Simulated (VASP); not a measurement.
# Li2Pd (P6/mmm) in VASP: further runs

Runs on Li2Pd. Level: PBEsol. Tasks: single point.

All numbers are computed with VASP 6.6.1; they aren't measurements. Logs are shortened: lines on timing, memory, paths and dates and some standing lists are left out, and cuts for length are marked.

### 1 The cell of the first run

It takes space group P6/mmm (No. 191, hexagonal). Conventional cell: a = 3.988 Å, b = 3.988 Å, c = 2.599 Å, α = 90.00°, β = 90.00°, γ = 120.00°. Within 3.0 Å of Li (site symmetry -6m2) lie 5 Li at 2.30 to 2.60 Å and 6 Pd at 2.64 Å. Pd (site symmetry 6/mmm) has 2 Pd at 2.60 Å and 12 Li at 2.64 Å within 3.4 Å.

### 2 Single point, PBEsol (11.93 Å³/atom)

Contents of INCAR:

```
SYSTEM = Li2Pd
ALGO = Fast
EDIFF = 1E-6
ENCUT = 520
GGA = PS
ISIF = 2
ISMEAR = 0
LASPH = .True.
LCHARG = .False.
LREAL = .False.
LWAVE = .False.
NBANDS = 15
NELM = 100
PREC = Accurate
SIGMA = 0.1
```

Contents of KPOINTS:

```
k-points
0
Gamma
  12 12 16
  0 0 0
```

Contents of POSCAR:

```
Li2Pd
1.0
    3.9877984886      0.0000000000      0.0000000000
   -1.9938992443      3.4535347963      0.0000000000
    0.0000000000      0.0000000000      2.5992792993
Li Pd
2 1
Direct
    0.3333333333      0.6666666667      0.5000000000
    0.6666666667      0.3333333333      0.5000000000
    0.0000000000      0.0000000000      0.0000000000
```

Potentials or basis: VASP PAW PBE potentials, release 64 (Li_sv, Pd).

Launch:

```bash
cat potpaw_PBE.64/Li_sv/POTCAR potpaw_PBE.64/Pd/POTCAR > POTCAR
mpirun -np 1 vasp_std > vasp.out
```

OUTCAR:

```text
SYSTEM = Li2Pd
   EDIFF = 1E-6
   ENCUT = 520
   GGA = PS
   ISIF = 2
   ISMEAR = 0
   LASPH = .True.
   LREAL = .False.
   NELM = 100
   PREC = Accurate

 ion  position               nearest neighbor table
   1  0.333  0.667  0.500-   2 2.30   2 2.30   2 2.30   3 2.64   3 2.64   3 2.64   3 2.64   3 2.64
                             3 2.64
   2  0.667  0.333  0.500-   1 2.30   1 2.30   1 2.30   3 2.64   3 2.64   3 2.64   3 2.64   3 2.64
                             3 2.64
   3  0.000  0.000  0.000-   1 2.64   2 2.64   1 2.64   2 2.64   1 2.64   1 2.64   2 2.64   2 2.64
                             2 2.64   2 2.64   1 2.64   1 2.64

  LATTYP: Found a hexagonal cell.
 ALAT       =     3.9877984886
 C/A-ratio  =     0.6518080858

  Lattice vectors:

 A1 = (   3.9877984886,   0.0000000000,   0.0000000000)
 A2 = (  -1.9938992443,   3.4535347963,   0.0000000000)
 A3 = (   0.0000000000,   0.0000000000,   2.5992792993)

Analysis of symmetry for initial positions (statically):
=====================================================================
 Subroutine PRICEL returns:
 Original cell was already a primitive cell.

 Routine SETGRP: Setting up the symmetry group for a
 hexagonal supercell.

 Subroutine GETGRP returns: Found 24 space group operations
 (whereof 24 operations were pure point group operations)
 out of a pool of 24 trial point group operations.

The static configuration has the point symmetry D_6h.

Analysis of symmetry for dynamics (positions and initial velocities):
=====================================================================
 Subroutine PRICEL returns:
 Original cell was already a primitive cell.

 Routine SETGRP: Setting up the symmetry group for a
 hexagonal supercell.

 Subroutine GETGRP returns: Found 24 space group operations
 (whereof 24 operations were pure point group operations)
 out of a pool of 24 trial point group operations.

The dynamic configuration has the point symmetry D_6h.

 Subroutine INISYM returns: Found 24 space group operations
 (whereof 24 operations are pure point group operations),
 and found     1 'primitive' translations

----------------------------------------------------------------------------------------

                                     Primitive cell

  volume of cell :      35.7973

  direct lattice vectors                    reciprocal lattice vectors
     3.987798489  0.000000000  0.000000000     0.250764928  0.144779199  0.000000000
    -1.993899244  3.453534796  0.000000000     0.000000000  0.289558397  0.000000000
     0.000000000  0.000000000  2.599279299     0.000000000  0.000000000  0.384722027

  length of vectors
     3.987798489  3.987798489  2.599279299     0.289558397  0.289558397  0.384722027

  position of ions in fractional coordinates (direct lattice)
     0.333333333  0.666666667  0.500000000
     0.666666667  0.333333333  0.500000000
     0.000000000  0.000000000  0.000000000

  ion indices of the primitive-cell ions
   primitive index   ion index
                 1           1
                 2           2
                 3           3

----------------------------------------------------------------------------------------

 KPOINTS: k-points

Automatic generation of k-mesh.
 Grid dimensions read from file:
 generate k-points for:   12   12   16

 Generating k-lattice:

  Cartesian coordinates                     Fractional coordinates (reciprocal lattice)
     0.020897077  0.012064933  0.000000000     0.083333333  0.000000000  0.000000000
     0.000000000  0.024129866  0.000000000     0.000000000  0.083333333  0.000000000
     0.000000000  0.000000000  0.024045127     0.000000000  0.000000000  0.062500000

  Length of vectors
     0.024129866  0.024129866  0.024045127

  Shift w.r.t. Gamma in fractional coordinates (k-lattice)
     0.000000000  0.000000000  0.000000000

 Subroutine IBZKPT returns following result:
 ===========================================

 Found    171 irreducible k-points:

 Following reciprocal coordinates:
            Coordinates               Weight
  0.000000  0.000000  0.000000      1.000000
  0.083333  0.000000  0.000000      6.000000
  0.166667  0.000000  0.000000      6.000000
  0.250000  0.000000  0.000000      6.000000
  0.333333 -0.000000  0.000000      6.000000
  0.416667  0.000000  0.000000      6.000000
[... 16 lines left out ...]
  0.250000  0.000000  0.062500     12.000000
  0.333333 -0.000000  0.062500     12.000000
 [... further k-points ...]
   k-points           NKPTS =    171   k-points in BZ     NKDIM =    171   number of bands    NBANDS=     15
   number of dos      NEDOS =    301   number of ions     NIONS =      3
   total plane-waves  NPLWV =  18000
   dimension x,y,z NGX =    30 NGY =   30 NGZ =   20
   dimension x,y,z NGXF=    60 NGYF=   60 NGZF=   40
   ions per type =               2   1
   NGX,Y,Z   is equivalent  to a cutoff of  12.51, 12.51, 12.79 a.u.
   NGXF,Y,Z  is equivalent  to a cutoff of  25.01, 25.01, 25.58 a.u.
 SYSTEM =  Li2Pd
   PREC   = accura    normal or accurate (medium, high low for compatibility)
   ISTART =      0    job   : 0-new  1-cont  2-samecut
   ICHARG =      2    charge: 1-file 2-atom 10-const
   ISPIN  =      1    spin polarized calculation?
   LNONCOLLINEAR =      F non collinear calculations
   LSORBIT =      F    spin-orbit coupling
   LASPH  =      T    aspherical Exc in radial PAW
   ENCUT  =  520.0 eV  38.22 Ry    6.18 a.u.   7.41  7.41  4.83*2*pi/ulx,y,z
   NELM   =    100;   NELMIN=  2; NELMDL= -5     # of ELM steps
   EDIFF  = 0.1E-05   stopping-criterion for ELM
   LREAL  =      F    real-space projection
   EDIFFG = 0.1E-04   stopping-criterion for IOM
   NSW    =      0    number of steps for IOM
   IBRION =     -1    ionic relax: 0-MD 1-quasi-New 2-CG
   NFREE  =      0    steps in history (QN), initial steepest desc. (CG)
   ISIF   =      2    stress and relaxation
   ISYM   =      2    0-nonsym 1-usesym 2-fastsym
   POTIM  = 0.5000    time-step for ionic-motion
   TEBEG  =    0.0;   TEEND  =   0.0 temperature during run
   PSTRESS=    0.0 pullay stress
   NELECT =      16.0000    total number of electrons
   NUPDOWN=      -1.0000    fix difference up-down
   EMIN   =  10.00;   EMAX   =-10.00  energy-range for DOS
   EFERMI =   0.00;   METHOD = LEGACY
   ISMEAR =     0;   SIGMA  =   0.10  broadening in eV -4-tet -1-fermi 0-gaus
   EFERMI_NEDOS =   21; number of points for ismear=-14 and -15
   IALGO  =     68    algorithm
   IMIX   =      4    mixing-type and parameters
     AMIX     =   0.40;   BMIX     =  1.00
     AMIX_MAG =   1.60;   BMIX_MAG =  1.00
  volume/ion in A,a.u.               =      11.93        80.52
  Fermi-wavevector in a.u.,A,eV,Ry     =   1.251694  2.365359 21.316762  1.566738
  Thomas-Fermi vector in A             =   2.385629
   LORBIT       =      0    0 simple, 1 ext, 2 COOP (PROOUT), +10 PAW based schemes
   GGA     = PS    functional components
   LHFCALC =     F    Hartree Fock is set to
   AEXX    =    0.0000 exact exchange contribution
   IVDW    =     0    specifies the selected vdW correction
   LEPSILON=     F    determine dielectric tensor
   LRPA    =     F    only Hartree local field effects (RPA)
 non-spin polarized calculation
 RMM-DIIS sequential band-by-band and
 Gauss-broadening in eV      SIGMA  =   0.10
  energy-cutoff  :      520.00
  volume of cell :       35.80
 maximum number of plane-waves:       988
 NGX is ok and might be reduce to    30
   NGX = 15   NGY = 15   NGZ =  9

 number of electron      16.0000014 magnetization

 Free energy of the ion-electron system (eV)
  ---------------------------------------------------
  ext. energy  EPLUGINS =         0.00000000
  ---------------------------------------------------
  free energy    TOTEN  =       -10.76928265 eV

  energy without entropy =      -10.76681887  energy(sigma->0) =      -10.76805076

 E-fermi :   5.8817     XC(G=0): -10.6680

 val. band max:        5.8660261065   @ k =   0.2500   0.1667   0.0625
 cond. band min:       5.9238427313   @ k =   0.4167   0.0000   0.1875
 fundamental gap:      0.0578166248
 Fermi energy:         5.8817478695

 k-point     1 :       0.0000    0.0000    0.0000
  band No.  band energies     occupation
      1     -39.2326      2.00000
      2     -39.0562      2.00000
      3       0.1188      2.00000
      4       1.4738      2.00000
      5       2.3272      2.00000
      6       2.3272      2.00000
      7       4.6193      2.00000
      8       4.6193      2.00000
      9      10.4045      0.00000
     10      10.4045      0.00000
     11      12.0593      0.00000
     12      12.0593      0.00000
     13      15.9840      0.00000
     14      17.8870      0.00000
     15      17.9209      0.00000

 k-point     2 :       0.0833    0.0000    0.0000
  band No.  band energies     occupation
      1     -39.2298      2.00000
      2     -39.0589      2.00000
      3       0.1668      2.00000
      4       1.4976      2.00000
      5       2.3279      2.00000
      6       2.3753      2.00000
      7       4.6106      2.00000
      8       4.6176      2.00000
      9       9.6533      0.00000
     10       9.8212      0.00000
     11      12.6398      0.00000
     12      12.7412      0.00000
     13      16.1347      0.00000
     14      18.0027      0.00000
     15      18.1594      0.00000
[... 365 lines left out ...]
      3       0.5842      2.00000
      4       1.7601      2.00000
      5       2.4328      2.00000
      6       2.7561      2.00000
      7       4.3853      2.00000
      8       4.4328      2.00000
      9       7.3020      0.00000
     10       8.2147      0.00000
     11      13.7685      0.00000
     12      15.4389      0.00000
     13      17.0994      0.00000
     14      18.0785      0.00000
     15      20.4495      0.00000

 k-point    24 :       0.3333   -0.0000    0.0625
  band No.  band energies     occupation
      1     -39.1928      2.00000
      2     -39.0921      2.00000
      3       0.7293      2.00000
      4       1.8947      2.00000
      5       2.6599      2.00000
      6       3.0073      2.00000
      7       4.3323      2.00000
      8       4.4060      2.00000
      9       6.1253      0.00057
     10       7.5002      0.00000
     11      13.9656      0.00000
     12      16.9416      0.00000
     13      17.8085      0.00000
     14      18.7983      0.00000
     15      21.8308      0.00000

 [... further k-points ...]

------------------------ aborting loop because EDIFF is reached ----------------------------------------

  FORCE on cell =-STRESS in cart. coord.  units (eV):
  Direction    XX          YY          ZZ          XY          YZ          ZX
  --------------------------------------------------------------------------------------
  -------------------------------------------------------------------------------------
  Total        1.9621042      1.9621042      1.9409084      0.0000000      0.0000000      0.0000000
  in kB       87.8178199     87.8178199     86.8691606      0.0000000      0.0000000      0.0000000
  external PRESSURE =      87.5016001 kB  Pullay stress =       0.0000000 kB

 VOLUME and BASIS-vectors are now :
 -----------------------------------------------------------------------------
  energy-cutoff  :      520.00
  volume of cell :       35.80
      direct lattice vectors                 reciprocal lattice vectors
     3.987798489  0.000000000  0.000000000     0.250764928  0.144779199  0.000000000
    -1.993899244  3.453534796  0.000000000     0.000000000  0.289558397  0.000000000
     0.000000000  0.000000000  2.599279299     0.000000000  0.000000000  0.384722027

 POSITION                                       TOTAL-FORCE (eV/Angst)
 -----------------------------------------------------------------------------------
     -0.00000      2.30236      1.29964         0.000000      0.000000      0.000000
      1.99390      1.15118      1.29964        -0.000000      0.000000     -0.000000
      0.00000      0.00000      0.00000        -0.000000      0.000000      0.000000
 -----------------------------------------------------------------------------------
    total drift:                               -0.000000      0.000000      0.000000

  FREE ENERGIE OF THE ION-ELECTRON SYSTEM (eV)
  ---------------------------------------------------
  free  energy   TOTEN  =       -10.7692826461 eV

  energy  without entropy=      -10.7668188715  energy(sigma->0) =      -10.76805076
```

It took 2.2 min on 1 thread of AMD EPYC 7R43 (Zen 3), shared host; peak memory 0.17 GiB.

What came out:

* Free energy: -10.7693 eV
* Band gap on the k mesh: zero (bands 8 and 9 overlap by 2.59 eV)

Caveat: the cutoff is under 1.25 times the usual one of these potentials, so pressure, stress and relaxed cells hold a basis-set (Pulay) error; the PAW data sets were made with another functional, which shifts forces and pressure a little.

### 3 Single point, PBEsol (12.34 Å³/atom)

This run uses another cell than the first one, of 12.34 Å³/atom.

Contents of INCAR:

```
PREC = Accurate
ENCUT = 520
EDIFF = 1E-6
ISMEAR = 0
SIGMA = 0.1
LREAL = False
LASPH = True
NELM = 80
ALGO = Normal
ISIF = 2
LWAVE = False
LCHARG = True
GGA = PS
LELF = True
LVHAR = True
NBANDS = 15
```

Contents of KPOINTS:

```
Automatic mesh
0
Gamma
  12 12 16
```

Contents of POSCAR:

```
Li2Pd
1.0
    4.0427137385      0.0000000000      0.0000000000
   -2.0213568692      3.5010927977      0.0000000000
    0.0000000000      0.0000000000      2.6153637287
Li Pd
2 1
Direct
    0.3333333333      0.6666666667      0.5000000000
    0.6666666667      0.3333333333      0.5000000000
    0.0000000000      0.0000000000      0.0000000000
```

Potentials or basis: VASP PAW PBE potentials, release 64 (Li_sv, Pd).

Launch:

```bash
cat potpaw_PBE.64/Li_sv/POTCAR potpaw_PBE.64/Pd/POTCAR > POTCAR
mpirun -np 1 vasp_std > vasp.out
```

OUTCAR:

```text
PREC = Accurate
   ENCUT = 520
   EDIFF = 1E-6
   ISMEAR = 0
   LREAL = False
   LASPH = True
   NELM = 80
   ISIF = 2
   GGA = PS

 ion  position               nearest neighbor table
   1  0.333  0.667  0.500-   2 2.33   2 2.33   2 2.33   3 2.68   3 2.68   3 2.68   3 2.68   3 2.68
                             3 2.68
   2  0.667  0.333  0.500-   1 2.33   1 2.33   1 2.33   3 2.68   3 2.68   3 2.68   3 2.68   3 2.68
                             3 2.68
   3  0.000  0.000  0.000-   1 2.68   2 2.68   1 2.68   2 2.68   1 2.68   1 2.68   2 2.68   2 2.68
                             2 2.68   2 2.68   1 2.68   1 2.68

  LATTYP: Found a hexagonal cell.
 ALAT       =     4.0427137385
 C/A-ratio  =     0.6469327036

  Lattice vectors:

 A1 = (   4.0427137385,   0.0000000000,   0.0000000000)
 A2 = (  -2.0213568692,   3.5010927977,   0.0000000000)
 A3 = (   0.0000000000,   0.0000000000,   2.6153637287)

Analysis of symmetry for initial positions (statically):
=====================================================================
 Subroutine PRICEL returns:
 Original cell was already a primitive cell.

 Routine SETGRP: Setting up the symmetry group for a
 hexagonal supercell.
[... 186 lines left out ...]
      9       9.9646      0.00000
     10       9.9646      0.00000
     11      11.5714      0.00000
     12      11.5714      0.00000
     13      15.4163      0.00000
     14      17.1759      0.00000
[... 401 lines left out ...]
      2     -39.4244      2.00000
      3       0.5463      2.00000
      4       1.6971      2.00000
      5       2.4339      2.00000
      6       2.7823      2.00000
      7       4.0787      2.00000
      8       4.1483      2.00000
      9       5.7783      0.00244
     10       7.1533      0.00000
     11      13.3608      0.00000
     12      16.3436      0.00000
     13      17.2714      0.00000
     14      18.3707      0.00000
     15      21.1414      0.00000

 [... further k-points ...]

------------------------ aborting loop because EDIFF is reached ----------------------------------------

  FORCE on cell =-STRESS in cart. coord.  units (eV):
  Direction    XX          YY          ZZ          XY          YZ          ZX
  --------------------------------------------------------------------------------------
  -------------------------------------------------------------------------------------
  Total        1.4147206      1.4147206      1.3669610      0.0000000      0.0000000      0.0000000
  in kB       61.2311679     61.2311679     59.1640626      0.0000000      0.0000000      0.0000000
  external PRESSURE =      60.5421328 kB  Pullay stress =       0.0000000 kB

 VOLUME and BASIS-vectors are now :
 -----------------------------------------------------------------------------
  energy-cutoff  :      520.00
  volume of cell :       37.02
      direct lattice vectors                 reciprocal lattice vectors
     4.042713738  0.000000000  0.000000000     0.247358597  0.142812553  0.000000000
    -2.021356869  3.501092798  0.000000000     0.000000000  0.285625106  0.000000000
     0.000000000  0.000000000  2.615363729     0.000000000  0.000000000  0.382355995

 POSITION                                       TOTAL-FORCE (eV/Angst)
 -----------------------------------------------------------------------------------
     -0.00000      2.33406      1.30768         0.000000      0.000000      0.000000
      2.02136      1.16703      1.30768        -0.000000     -0.000000      0.000000
      0.00000      0.00000      0.00000        -0.000000      0.000000      0.000000
 -----------------------------------------------------------------------------------
    total drift:                                0.000000      0.000000      0.000000

  FREE ENERGIE OF THE ION-ELECTRON SYSTEM (eV)
  ---------------------------------------------------
  free  energy   TOTEN  =       -10.8278672547 eV

  energy  without entropy=      -10.8255555000  energy(sigma->0) =      -10.82671138
```

OSZICAR:

```text
N       E                     dE             d eps       ncg     rms          rms(c)
DAV:   1     0.781275867514E+02    0.78128E+02   -0.70845E+03  5130   0.111E+03
DAV:   2    -0.405166026626E+01   -0.82179E+02   -0.74476E+02  6271   0.246E+02
DAV:   3    -0.112731552407E+02   -0.72215E+01   -0.70752E+01  9623   0.499E+01
DAV:   4    -0.113783433778E+02   -0.10519E+00   -0.10513E+00  5956   0.821E+00
DAV:   5    -0.113803516568E+02   -0.20083E-02   -0.20082E-02  7477   0.808E-01    0.656E+00
DAV:   6    -0.110186864549E+02    0.36167E+00   -0.23941E+00  5641   0.155E+01    0.234E+00
DAV:   7    -0.108404416255E+02    0.17824E+00   -0.35991E-01  5550   0.615E+00    0.848E-01
DAV:   8    -0.108290060352E+02    0.11436E-01   -0.16936E-02  7141   0.877E-01    0.369E-01
DAV:   9    -0.108277730313E+02    0.12330E-02   -0.65404E-03  6780   0.703E-01    0.832E-02
DAV:  10    -0.108278693773E+02   -0.96346E-04   -0.19590E-04  6176   0.132E-01    0.223E-02
DAV:  11    -0.108278674931E+02    0.18842E-05   -0.30842E-05  7193   0.547E-02    0.316E-03
DAV:  12    -0.108278672547E+02    0.23841E-06   -0.58734E-07  4992   0.857E-03
   1 F= -.10827867E+02 E0= -.10826711E+02  d E =-.231175E-02
```

Wall time 82 s (1 thread of AMD EPYC 7R43 (Zen 3), shared host); peak memory 0.18 GiB.

Results:

- Free energy: -10.8279 eV
- Band gap on the k mesh: zero (bands 8 and 9 overlap by 2.59 eV)

Levels at points of the mesh, in eV from the Fermi level:
```tsv
k point	band 6	band 7	band 8	band 9	band 10	band 11
(0.00, 0.00, 0.00)	-3.43	-1.21	-1.21	4.40	4.40	6.01
(0.50, 0.00, 0.00)	-2.02	-1.86	-1.32	-1.23	0.68	7.91
(0.00, 0.00, 0.50)	-2.43	-2.43	0.78	1.98	6.81	6.81
(0.50, 0.00, 0.50)	-2.01	-1.24	0.48	1.27	4.26	7.55
```

Caveat: the cutoff is under 1.25 times the usual one of these potentials, so pressure, stress and relaxed cells hold a basis-set (Pulay) error; the PAW data sets were made with another functional, which shifts forces and pressure a little.

(Continued in part 2 of 2.)
